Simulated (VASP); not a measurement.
# Ca (I4/mmm) in VASP: single point with RPBE

Aim: the single point of Ca with RPBE.

Everything below comes from runs of VASP 6.6.1. Logs are shortened: lines on timing, memory, paths and dates and some standing lists are left out, and cuts for length are marked.

**1. The cell of the first run**

The structure is tetragonal, space group I4/mmm (No. 139). The conventional cell has a = 4.410 Å, b = 4.410 Å, c = 4.392 Å, α = 90.00°, β = 90.00°, γ = 90.00°. Ca (site symmetry 4/mmm) has 14 Ca at 3.81 to 4.41 Å within 5.0 Å.

This isn't the form of Ca at room conditions, which is fcc.

**2. Single point, RPBE**

Input file INCAR:

```
SYSTEM = Ca
  PREC = Accurate
  ENCUT = 520
  EDIFF = 1E-7
  ISMEAR = 1
  SIGMA = 0.05
  LREAL = .False.
  LASPH = .True.
  NELM = 100
  ALGO = Normal
  ISIF = 2
  LWAVE = .False.
  LCHARG = .False.
  GGA = RP
  NBANDS = 17
```

Input file KPOINTS:

```
Automatic mesh
0
Gamma
  9 9 9
  0 0 0
```

Input file POSCAR:

```
Ca
1.0
    4.4104098072      0.0000000000      0.0000000000
    0.0000000000      4.4104098072      0.0000000000
    0.0000000000      0.0000000000      4.3922296200
Ca
2
Direct
    0.5000000000      0.5000000000      0.0000000000
    0.0000000000      0.0000000000      0.5000000000
```

Potentials or basis: VASP PAW PBE potentials, release 64 (Ca_sv).

Started as:

```bash
$ cat potpaw_PBE.64/Ca_sv/POTCAR > POTCAR
$ mpirun -np 1 vasp_std > vasp.out
```

OUTCAR:

```text
SYSTEM = Ca
   PREC = Accurate
   ENCUT = 520
   EDIFF = 1E-7
   ISMEAR = 1
   LREAL = .False.
   LASPH = .True.
   NELM = 100
   ISIF = 2
   GGA = RP

 ion  position               nearest neighbor table
   1  0.500  0.500  0.000-
   2  0.000  0.000  0.500-

  LATTYP: Found a simple tetragonal cell.
 ALAT       =     4.4104098072
 C/A-ratio  =     0.9958778916

  Lattice vectors:

 A1 = (   4.4104098072,   0.0000000000,   0.0000000000)
 A2 = (   0.0000000000,   4.4104098072,   0.0000000000)
 A3 = (   0.0000000000,   0.0000000000,   4.3922296200)

Analysis of symmetry for initial positions (statically):
=====================================================================
 Subroutine PRICEL returns following result:

  LATTYP: Found a body centered tetragonal cell.
 ALAT       =     4.4104098072
 C/A-ratio  =     0.9958778916

  Lattice vectors:

 A1 = (  -2.2052049036,  -2.2052049036,  -2.1961148100)
 A2 = (   2.2052049036,   2.2052049036,  -2.1961148100)
 A3 = (   2.2052049036,  -2.2052049036,   2.1961148100)

   2 primitive cells build up your supercell.

 Routine SETGRP: Setting up the symmetry group for a
 simple tetragonal supercell.

 Subroutine GETGRP returns: Found 16 space group operations
 (whereof 16 operations were pure point group operations)
 out of a pool of 16 trial point group operations.

The static configuration has the point symmetry D_4h.

Analysis of symmetry for dynamics (positions and initial velocities):
=====================================================================
 Subroutine PRICEL returns following result:

  LATTYP: Found a body centered tetragonal cell.
 ALAT       =     4.4104098072
 C/A-ratio  =     0.9958778916

  Lattice vectors:

 A1 = (  -2.2052049036,  -2.2052049036,  -2.1961148100)
 A2 = (   2.2052049036,   2.2052049036,  -2.1961148100)
 A3 = (   2.2052049036,  -2.2052049036,   2.1961148100)

   2 primitive cells build up your supercell.

 Routine SETGRP: Setting up the symmetry group for a
 simple tetragonal supercell.

 Subroutine GETGRP returns: Found 16 space group operations
 (whereof 16 operations were pure point group operations)
 out of a pool of 16 trial point group operations.

The dynamic configuration has the point symmetry D_4h.

 Subroutine INISYM returns: Found 16 space group operations
 (whereof 16 operations are pure point group operations),
 and found     2 'primitive' translations

----------------------------------------------------------------------------------------

                                     Primitive cell

  volume of cell :      42.7182

  direct lattice vectors                    reciprocal lattice vectors
    -2.205204904 -2.205204904 -2.196114810     0.000000000 -0.226736300 -0.227674800
     2.205204904  2.205204904 -2.196114810     0.226736300  0.000000000 -0.227674800
     2.205204904 -2.205204904  2.196114810     0.226736300 -0.226736300  0.000000000

  length of vectors
     3.814285987  3.814285987  3.814285987     0.321317855  0.321317855  0.320653550

  position of ions in fractional coordinates (direct lattice)
     0.500000000  0.500000000  0.000000000

  ion indices of the primitive-cell ions
   primitive index   ion index
                 1           1

----------------------------------------------------------------------------------------

 KPOINTS: Automatic mesh

Automatic generation of k-mesh.
 Grid dimensions read from file:
 generate k-points for:    9    9    9

 Generating k-lattice:

  Cartesian coordinates                     Fractional coordinates (reciprocal lattice)
     0.025192922  0.000000000  0.000000000     0.111111111  0.000000000  0.000000000
     0.000000000  0.025192922  0.000000000     0.000000000  0.111111111  0.000000000
     0.000000000  0.000000000  0.025297200     0.000000000  0.000000000  0.111111111

  Length of vectors
     0.025192922  0.025192922  0.025297200

  Shift w.r.t. Gamma in fractional coordinates (k-lattice)
     0.000000000  0.000000000  0.000000000

 Subroutine IBZKPT returns following result:
 ===========================================

 Found     75 irreducible k-points:

 Following reciprocal coordinates:
            Coordinates               Weight
  0.000000  0.000000  0.000000      1.000000
  0.111111  0.000000  0.000000      4.000000
  0.222222  0.000000  0.000000      4.000000
  0.333333  0.000000  0.000000      4.000000
  0.444444  0.000000  0.000000      4.000000
  0.111111  0.111111  0.000000      4.000000
[... 16 lines left out ...]
  0.333333  0.111111  0.111111     16.000000
  0.444444  0.111111  0.111111     16.000000
 [... further k-points ...]
   k-points           NKPTS =     75   k-points in BZ     NKDIM =     75   number of bands    NBANDS=     17
   number of dos      NEDOS =    301   number of ions     NIONS =      2
   total plane-waves  NPLWV =  46656
   dimension x,y,z NGX =    36 NGY =   36 NGZ =   36
   dimension x,y,z NGXF=    72 NGYF=   72 NGZF=   72
   ions per type =               2
   NGX,Y,Z   is equivalent  to a cutoff of  13.57, 13.57, 13.63 a.u.
   NGXF,Y,Z  is equivalent  to a cutoff of  27.14, 27.14, 27.25 a.u.
 SYSTEM =  Ca
   PREC   = accura    normal or accurate (medium, high low for compatibility)
   ISTART =      0    job   : 0-new  1-cont  2-samecut
   ICHARG =      2    charge: 1-file 2-atom 10-const
   ISPIN  =      1    spin polarized calculation?
   LNONCOLLINEAR =      F non collinear calculations
   LSORBIT =      F    spin-orbit coupling
   LASPH  =      T    aspherical Exc in radial PAW
   ENCUT  =  520.0 eV  38.22 Ry    6.18 a.u.   8.20  8.20  8.17*2*pi/ulx,y,z
   NELM   =    100;   NELMIN=  2; NELMDL= -5     # of ELM steps
   EDIFF  = 0.1E-06   stopping-criterion for ELM
   LREAL  =      F    real-space projection
   EDIFFG = 0.1E-05   stopping-criterion for IOM
   NSW    =      0    number of steps for IOM
   IBRION =     -1    ionic relax: 0-MD 1-quasi-New 2-CG
   NFREE  =      0    steps in history (QN), initial steepest desc. (CG)
   ISIF   =      2    stress and relaxation
   ISYM   =      2    0-nonsym 1-usesym 2-fastsym
   POTIM  = 0.5000    time-step for ionic-motion
   TEBEG  =    0.0;   TEEND  =   0.0 temperature during run
   PSTRESS=    0.0 pullay stress
   NELECT =      20.0000    total number of electrons
   NUPDOWN=      -1.0000    fix difference up-down
   EMIN   =  10.00;   EMAX   =-10.00  energy-range for DOS
   EFERMI =   0.00;   METHOD = LEGACY
   ISMEAR =     1;   SIGMA  =   0.05  broadening in eV -4-tet -1-fermi 0-gaus
   EFERMI_NEDOS =   21; number of points for ismear=-14 and -15
   IALGO  =     38    algorithm
   IMIX   =      4    mixing-type and parameters
     AMIX     =   0.40;   BMIX     =  1.00
     AMIX_MAG =   1.60;   BMIX_MAG =  1.00
  volume/ion in A,a.u.               =      42.72       288.28
  Fermi-wavevector in a.u.,A,eV,Ry     =   1.008952  1.906643 13.850516  1.017984
  Thomas-Fermi vector in A             =   2.141851
   LORBIT       =      0    0 simple, 1 ext, 2 COOP (PROOUT), +10 PAW based schemes
   GGA     = RP    functional components
   LHFCALC =     F    Hartree Fock is set to
   AEXX    =    0.0000 exact exchange contribution
   IVDW    =     0    specifies the selected vdW correction
   LEPSILON=     F    determine dielectric tensor
   LRPA    =     F    only Hartree local field effects (RPA)
 non-spin polarized calculation
 Methfessel and Paxton  Order N= 1 SIGMA  =   0.05
  energy-cutoff  :      520.00
  volume of cell :       85.44
 maximum number of plane-waves:      2317
 NGX is ok and might be reduce to    36
   NGX = 17   NGY = 17   NGZ = 17

 number of electron      20.0000003 magnetization

 Free energy of the ion-electron system (eV)
  ---------------------------------------------------
  ext. energy  EPLUGINS =         0.00000000
  ---------------------------------------------------
  free energy    TOTEN  =        -3.44655504 eV

  energy without entropy =       -3.44618329  energy(sigma->0) =       -3.44643113

 E-fermi :   2.0638     XC(G=0):  -7.5765

 val. band max:        2.0575965788   @ k =   0.4444   0.4444   0.2222
 cond. band min:       2.0690417438   @ k =   0.4444   0.2222   0.4444
 fundamental gap:      0.0114451651
 Fermi energy:         2.0638060905

 k-point     1 :       0.0000    0.0000    0.0000
  band No.  band energies     occupation
      1     -40.1603      2.00000
      2     -40.1361      2.00000
      3     -21.1117      2.00000
      4     -21.1117      2.00000
      5     -21.1117      2.00000
      6     -21.0175      2.00000
[... 9 lines left out ...]
     16       5.4325      0.00000
     17       5.9291      0.00000

 k-point     2 :       0.1111    0.0000    0.0000
  band No.  band energies     occupation
      1     -40.1595      2.00000
      2     -40.1368      2.00000
      3     -21.1112      2.00000
      4     -21.1087      2.00000
      5     -21.1087      2.00000
      6     -21.0216      2.00000
[... 9 lines left out ...]
     16       5.4212      0.00000
     17       5.4547      0.00000

 k-point     3 :       0.2222    0.0000    0.0000
  band No.  band energies     occupation
      1     -40.1571      2.00000
      2     -40.1386      2.00000
      3     -21.1088      2.00000
      4     -21.1001      2.00000
      5     -21.1000      2.00000
      6     -21.0360      2.00000
[... 9 lines left out ...]
     16       4.9005      0.00000
     17       4.9304      0.00000

 k-point     4 :       0.3333    0.0000    0.0000
  band No.  band energies     occupation
      1     -40.1537      2.00000
      2     -40.1416      2.00000
      3     -21.1029      2.00000
      4     -21.0871      2.00000
      5     -21.0868      2.00000
      6     -21.0555      2.00000
[... 9 lines left out ...]
     16       4.5564      0.00000
     17       4.7990      0.00000
[... 343 lines left out ...]
      1     -40.1559      2.00000
      2     -40.1395      2.00000
      3     -21.1181      2.00000
      4     -21.1038      2.00000
      5     -21.0781      2.00000
      6     -21.0593      2.00000
[... 9 lines left out ...]
     16       5.0581      0.00000
     17       5.1296      0.00000

 k-point    23 :       0.3333    0.1111    0.1111
  band No.  band energies     occupation
      1     -40.1528      2.00000
      2     -40.1421      2.00000
      3     -21.1182      2.00000
      4     -21.0902      2.00000
      5     -21.0796      2.00000
      6     -21.0639      2.00000
[... 9 lines left out ...]
     16       4.8671      0.00000
     17       5.1398      0.00000

 k-point    24 :       0.4444    0.1111    0.1111
  band No.  band energies     occupation
      1     -40.1491      2.00000
      2     -40.1454      2.00000
      3     -21.1116      2.00000
      4     -21.0982      2.00000
      5     -21.0737      2.00000
      6     -21.0565      2.00000
[... 9 lines left out ...]
     16       4.6728      0.00000
     17       5.4265      0.00000

 [... further k-points ...]
[... 5 lines left out ...]
  --------------------------------------------------------------------------------------
  -------------------------------------------------------------------------------------
  Total        0.4357631      0.4357631      0.4233754      0.0000000     -0.0000000      0.0000000
  in kB        8.1718076      8.1718076      7.9395018      0.0000000     -0.0000000      0.0000000
  external PRESSURE =       8.0943723 kB  Pullay stress =       0.0000000 kB

 VOLUME and BASIS-vectors are now :
 -----------------------------------------------------------------------------
  energy-cutoff  :      520.00
  volume of cell :       85.44
      direct lattice vectors                 reciprocal lattice vectors
     4.410409807  0.000000000  0.000000000     0.226736300  0.000000000  0.000000000
     0.000000000  4.410409807  0.000000000     0.000000000  0.226736300  0.000000000
     0.000000000  0.000000000  4.392229620     0.000000000  0.000000000  0.227674800

 POSITION                                       TOTAL-FORCE (eV/Angst)
 -----------------------------------------------------------------------------------
      2.20520      2.20520      0.00000        -0.000000     -0.000000      0.000000
      0.00000      0.00000      2.19611         0.000000      0.000000     -0.000000
 -----------------------------------------------------------------------------------
    total drift:                                0.000000      0.000000      0.000000

  FREE ENERGIE OF THE ION-ELECTRON SYSTEM (eV)
  ---------------------------------------------------
  free  energy   TOTEN  =        -3.4465550447 eV

  energy  without entropy=       -3.4461832907  energy(sigma->0) =       -3.44643113
```

It took 70 s on 1 thread of Intel Xeon Platinum 8488C (Sapphire Rapids), shared host; peak memory 0.24 GiB.

Results:

| Property | Result |
| --- | --- |
| Free energy | -3.4466 eV |
| Pressure | 0.8 GPa |
| Band gap on the k mesh | zero (bands 10 and 11 overlap by 0.32 eV) |

Caveat: the PAW data sets were made with another functional, which shifts forces and pressure a little.
